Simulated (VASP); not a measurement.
# Ag3SI: electric field gradients, part 2 of 3

How much do local probes of Ag3SI depend on the functional? The cell has space group Pm-3m. The start is a cell from a database of measured crystal structures.

VASP 6.6.1, plane waves and PAW; the level of theory is named at each step.

So far. Step 2 (Relaxation): The forces stay under 1e-4 eV/Å.

### Step 3. Local probes at LDA

This step: LDA; plane waves and PAW (I, Ag_pv, S) (VASP 6.6.1).

Field gradients probe the charge near the nuclei, so LASPH is on and the cutoff is at least 1.4 times the default of the data sets; this run is at LDA.

INCAR reads:

```
SYSTEM = Ag3SI
PREC = Accurate
ENCUT = 420
EDIFF = 1E-07
NELM = 100
ISMEAR = -1
SIGMA = 0.05
LREAL = .FALSE.
ALGO = Normal
GGA = CA
NBANDS = 39
LORBIT = 11
LWAVE = .FALSE.
LCHARG = .FALSE.
KPAR = 2
LEFG = .TRUE.
ICORELEVEL = 1
LASPH = .TRUE.
```

POSCAR reads:

```
Ag3SI
1.0
    4.8900000000      0.0000000000      0.0000000000
    0.0000000000      4.8900000000      0.0000000000
    0.0000000000      0.0000000000      4.8900000000
I Ag S
1 3 1
Direct
    0.0000000000      0.0000000000      0.0000000000
    0.5000000000      0.5000000000      0.0000000000
    0.0000000000      0.5000000000      0.5000000000
    0.5000000000      0.0000000000      0.5000000000
    0.5000000000      0.5000000000      0.5000000000
```

KPOINTS reads:

```
Automatic mesh
0
Gamma
6 6 6
0 0 0
```

Potentials, in the order of the species: I, Ag_pv and S (PBE family, release 64).

Launch:

```
$ mpirun -np 2 vasp_std
```

Log:

```text
[banner, memory and clock lines left out]
running    2 mpi-ranks, on    1 nodes
 distrk:  each k-point on    1 cores,    2 groups
 distr:  one band on    1 cores,    1 groups

 POSCAR found type information on POSCAR I AgS
 POSCAR found :  3 types and       5 ions
 [... a notice as in an earlier step ...]

 LDA part: xc-table for (Slater(with rela. corr.)+CA(PZ))
 , standard interpolation
 POSCAR, INCAR and KPOINTS ok, starting setup
 FFT: planning ... GRIDC
 FFT: planning ... GRID_SOFT
 FFT: planning ... GRID
 WAVECAR not read
 entering main loop
       N       E                     dE             d eps       ncg     rms          rms(c)
DAV:   1     0.542699064184E+03    0.54270E+03   -0.35871E+04  2000   0.135E+03
DAV:   2     0.746459463046E+01   -0.53523E+03   -0.50684E+03  1842   0.407E+02
DAV:   3    -0.181250305201E+02   -0.25590E+02   -0.24848E+02  1882   0.818E+01
DAV:   4    -0.188740670638E+02   -0.74904E+00   -0.74811E+00  1688   0.131E+01
DAV:   5    -0.189009472946E+02   -0.26880E-01   -0.26877E-01  2068   0.240E+00    0.117E+01
DAV:   6    -0.178261902378E+02    0.10748E+01   -0.51803E+00  1687   0.176E+01    0.918E+00
DAV:   7    -0.178312812040E+02   -0.50910E-02   -0.52444E-01  1694   0.422E+00    0.480E+00
DAV:   8    -0.178196164657E+02    0.11665E-01   -0.20890E-02  1756   0.111E+00    0.119E+00
DAV:   9    -0.178187600662E+02    0.85640E-03   -0.20469E-03  1749   0.328E-01    0.137E-01
DAV:  10    -0.178187827934E+02   -0.22727E-04   -0.43973E-04  1849   0.103E-01    0.620E-02
DAV:  11    -0.178187782497E+02    0.45437E-05   -0.66423E-05  1779   0.590E-02    0.140E-02
DAV:  12    -0.178187779790E+02    0.27072E-06   -0.66996E-06  1784   0.198E-02    0.577E-03
DAV:  13    -0.178187780124E+02   -0.33457E-07   -0.26581E-07  1464   0.250E-03
ion   1
     0.0000000    -0.0000000    -0.0000000     0.0000000     0.0000000     0.0000000
     0.0000584    -0.0000000    -0.0000000     0.0000000     0.0000000     0.0000000
     0.0000804    -0.0000000    -0.0000000     0.0000000     0.0000000     0.0000000
     0.0001108    -0.0000000    -0.0000000     0.0000000     0.0000000     0.0000000
     0.0001525    -0.0000000    -0.0000000     0.0000000     0.0000000     0.0000000

     0.0000000    -0.0000000    -0.0000000     0.0000000     0.0000000     0.0000000
     0.0000584    -0.0000000    -0.0000000     0.0000000     0.0000000     0.0000000
     0.0000804    -0.0000000    -0.0000000     0.0000000     0.0000000     0.0000000
     0.0001108    -0.0000000    -0.0000000     0.0000000     0.0000000     0.0000000
     0.0001525    -0.0000000    -0.0000000     0.0000000     0.0000000     0.0000000

ion   2
     0.0000000     0.0000000    -0.0000000    -1.1170978     0.0000000     0.0000000
     0.0000553     0.0000000    -0.0000000    -1.1170979     0.0000000     0.0000000
     0.0000762     0.0000000    -0.0000000    -1.1170979     0.0000000     0.0000000
     0.0001049     0.0000000    -0.0000000    -1.1170980     0.0000000     0.0000000
     0.0001445     0.0000000    -0.0000000    -1.1170982     0.0000000     0.0000000

     0.0000000     0.0000000    -0.0000000   109.1416237     0.0000000     0.0000000
     0.0000553     0.0000000    -0.0000000   109.1105744     0.0000000     0.0000000
     0.0000762     0.0000000    -0.0000000   109.0931229     0.0000000     0.0000000
     0.0001049     0.0000000    -0.0000000   109.0647835     0.0000000     0.0000000
     0.0001445     0.0000000    -0.0000000   109.0189445     0.0000000     0.0000000

ion   3
     0.0000000    -0.0000000     0.0000000     0.5585489     0.0000000    -0.9674351
     0.0000553    -0.0000000     0.0000000     0.5585489     0.0000000    -0.9674351
     0.0000762    -0.0000000     0.0000000     0.5585490     0.0000000    -0.9674352
     0.0001049    -0.0000000     0.0000000     0.5585490     0.0000000    -0.9674352
     0.0001445    -0.0000000     0.0000000     0.5585491     0.0000000    -0.9674354

     0.0000000    -0.0000000     0.0000000   -54.5708118     0.0000000    94.5194187
     0.0000553    -0.0000000     0.0000000   -54.5552872     0.0000000    94.4925292
     0.0000762    -0.0000000     0.0000000   -54.5465615     0.0000000    94.4774158
     0.0001049    -0.0000000     0.0000000   -54.5323917     0.0000000    94.4528731
     0.0001445    -0.0000000     0.0000000   -54.5094722     0.0000000    94.4131754

ion   4
     0.0000000    -0.0000000    -0.0000000     0.5585489     0.0000000     0.9674351
     0.0000553    -0.0000000    -0.0000000     0.5585489     0.0000000     0.9674351
     0.0000762    -0.0000000    -0.0000000     0.5585490     0.0000000     0.9674352
     0.0001049    -0.0000000    -0.0000000     0.5585490     0.0000000     0.9674352
     0.0001445    -0.0000000    -0.0000000     0.5585491     0.0000000     0.9674354

     0.0000000    -0.0000000    -0.0000000   -54.5708118     0.0000000   -94.5194187
     0.0000553    -0.0000000    -0.0000000   -54.5552872     0.0000000   -94.4925292
     0.0000762    -0.0000000    -0.0000000   -54.5465615     0.0000000   -94.4774158
     0.0001049    -0.0000000    -0.0000000   -54.5323917     0.0000000   -94.4528731
     0.0001445    -0.0000000    -0.0000000   -54.5094722     0.0000000   -94.4131754

ion   5
     0.0000000     0.0000000     0.0000000     0.0000000    -0.0000000    -0.0000000
     0.0000369     0.0000000     0.0000000     0.0000000    -0.0000000    -0.0000000
     0.0000508     0.0000000     0.0000000     0.0000000    -0.0000000    -0.0000000
     0.0000700     0.0000000     0.0000000     0.0000000    -0.0000000    -0.0000000
     0.0000964     0.0000000     0.0000000     0.0000000    -0.0000000    -0.0000000

     0.0000000     0.0000000     0.0000000     0.0000000    -0.0000000    -0.0000000
     0.0000369     0.0000000     0.0000000     0.0000000    -0.0000000    -0.0000000
     0.0000508     0.0000000     0.0000000     0.0000000    -0.0000000    -0.0000000
     0.0000700     0.0000000     0.0000000     0.0000000    -0.0000000    -0.0000000
     0.0000964     0.0000000     0.0000000     0.0000000    -0.0000000    -0.0000000

   1 F= -.17818778E+02 E0= -.17818760E+02  d E =-.358282E-04
```

Wall time 11 s (2 MPI ranks of Intel Xeon 6975P-C (Granite Rapids), shared host); peak memory 0.39 GiB.

From OUTCAR (step 3):

```text
The static configuration has the point symmetry O_h .

 Found     20 irreducible k-points:

   k-points           NKPTS =     20   k-points in BZ     NKDIM =     20   number of bands    NBANDS=     39

   dimension x,y,z NGX =    36 NGY =   36 NGZ =   36
   dimension x,y,z NGXF=    72 NGYF=   72 NGZF=   72

   ENCUT  =  420.0 eV  30.87 Ry    5.56 a.u.   8.17  8.17  8.17*2*pi/ulx,y,z

   NELECT =      64.0000    total number of electrons

 the core state eigenenergies are
   1-  1s -32964.8196  2s  -5083.0045  2p  -4560.4229  3s  -1016.7030  3p   -847.4481
       3d   -594.1853  4s   -169.0329  4p   -116.0199  4d    -38.7889
   2-  1s -25316.2525  2s  -3719.8313  2p  -3335.3473  3s   -674.6305  3p   -548.3979
       3d   -349.4876  4s    -85.7540
   3-  1s -25316.2525  2s  -3719.8313  2p  -3335.3473  3s   -674.6305  3p   -548.3979
       3d   -349.4876  4s    -85.7540
   4-  1s -25316.2525  2s  -3719.8313  2p  -3335.3473  3s   -674.6305  3p   -548.3979
       3d   -349.4876  4s    -85.7540
   5-  1s  -2394.4244  2s   -200.4702  2p   -145.2432

 E-fermi :   5.7738

 k-point     1 :       0.0000    0.0000    0.0000
  band No.  band energies     occupation
    ...
     28       2.4817      2.00000
     29       2.5409      2.00000
     30       3.7608      2.00000
     31       3.7608      2.00000
     32       3.7608      2.00000
     33       6.0398      0.00974
     34       7.3047      0.00000
     35       7.3047      0.00000
     36      12.8962      0.00000
     37      12.8962      0.00000
    ...

 k-point     2 :       0.1667    0.0000    0.0000
  band No.  band energies     occupation
    ...
     28       2.6813      2.00000
     29       2.6813      2.00000
     30       3.7149      2.00000
     31       3.8936      2.00000
     32       3.8936      2.00000
     33       6.7451      0.00000
     34       7.3964      0.00000
     35       7.8105      0.00000
     36      11.6411      0.00000
     37      11.9942      0.00000
    ...

  Total       -2.7469383     -2.7469383     -2.7469383      0.0000000     -0.0000000     -0.0000000
  in kB      -37.6385525    -37.6385525    -37.6385525      0.0000000     -0.0000000     -0.0000000
  external PRESSURE =     -37.6385525 kB  Pullay stress =       0.0000000 kB

  energy-cutoff  :      420.00
  volume of cell :      116.93
      direct lattice vectors                 reciprocal lattice vectors
     4.890000000  0.000000000  0.000000000     0.204498978  0.000000000  0.000000000
     0.000000000  4.890000000  0.000000000     0.000000000  0.204498978  0.000000000
     0.000000000  0.000000000  4.890000000     0.000000000  0.000000000  0.204498978

 POSITION                                       TOTAL-FORCE (eV/Angst)
 -----------------------------------------------------------------------------------
      0.00000      0.00000      0.00000         0.000000      0.000000      0.000000
      2.44500      2.44500      0.00000         0.000000      0.000000      0.000000
      0.00000      2.44500      2.44500         0.000000      0.000000      0.000000
      2.44500      0.00000      2.44500         0.000000      0.000000      0.000000
      2.44500      2.44500      2.44500         0.000000      0.000000      0.000000
 -----------------------------------------------------------------------------------
    total drift:                                0.000000      0.000000      0.000000

  FREE ENERGIE OF THE ION-ELECTRON SYSTEM (eV)
  ---------------------------------------------------
  free  energy   TOTEN  =       -17.8187780124 eV

  energy  without entropy=      -17.8187421843  energy(sigma->0) =      -17.81876010

 Electric field gradients after diagonalization (V/A^2)
 (convention: |V_zz| > |V_xx| > |V_yy|)
----------------------------------------------------------------------
 ion       V_xx      V_yy      V_zz     asymmetry (V_yy - V_xx)/ V_zz
----------------------------------------------------------------------
   1       0.000     0.000    -0.000       0.006
   2      69.047    69.047  -138.095       0.000
   3      69.047    69.047  -138.095       0.000
   4      69.047    69.047  -138.095       0.000
   5       0.000     0.000     0.000      -0.235
----------------------------------------------------------------------

 total charge
# of ion       s       p       d       tot
------------------------------------------
    1        1.528   2.695   0.016   4.238
    2        0.207   6.028   8.819  15.055
    3        0.207   6.028   8.819  15.055
    4        0.207   6.028   8.819  15.055
    5        1.300   2.353   0.000   3.653
--------------------------------------------------
tot          3.449  23.133  26.474  53.055

[... 2 parts as in an earlier step ...]

[... 6 further parts left out ...]
```

These are scalar-relativistic Kohn-Sham levels of the ground state, with no core hole, so they are not binding energies.

This step gave:

```yaml
free_energy_toten: -17.82 eV
fermi_energy: 5.774 eV
pressure: -3.764 GPa
```

The two shallowest core shells; atoms whose shallowest level rounds to another's at 0.01 eV are left out. Core levels, by row:

| atom | shell | level below the valence-band top (eV) |
| --- | --- | --- |
| I1 | 4p | 121.4 |
| I1 | 4d | 44.2 |
| Ag2 | 3d | 354.9 |
| Ag2 | 4s | 91.17 |
| S5 | 2s | 205.9 |
| S5 | 2p | 150.7 |

Electric field gradients, by row:

| atom | Vxx (V/Å²) | Vyy (V/Å²) | Vzz (V/Å²) | asymmetry |
| --- | --- | --- | --- | --- |
| I1 | 0 | 0 | 0 | - |
| Ag2 | 69.05 | 69.05 | -138.1 | 0 |
| Ag3 | 69.05 | 69.05 | -138.1 | 0 |
| Ag4 | 69.05 | 69.05 | -138.1 | 0 |
| S5 | 0 | 0 | 0 | - |

The largest gradient is -138.1 V/Å², at Ag2.

(Part 2 of 3 ends here.)

[Lines on the potential files, build, host, timing and source positions are cut from VASP's logs without a mark.]

[Logs are printed without paths, hosts, clocks, repeated set-up lines and the standing remarks that a program may print on its own settings, such as how far it seeks lower states.]

[Hosts, paths, dates, database ids (printed as entryN), source tags and the programs' standing remarks are cut or masked in the printed files.]
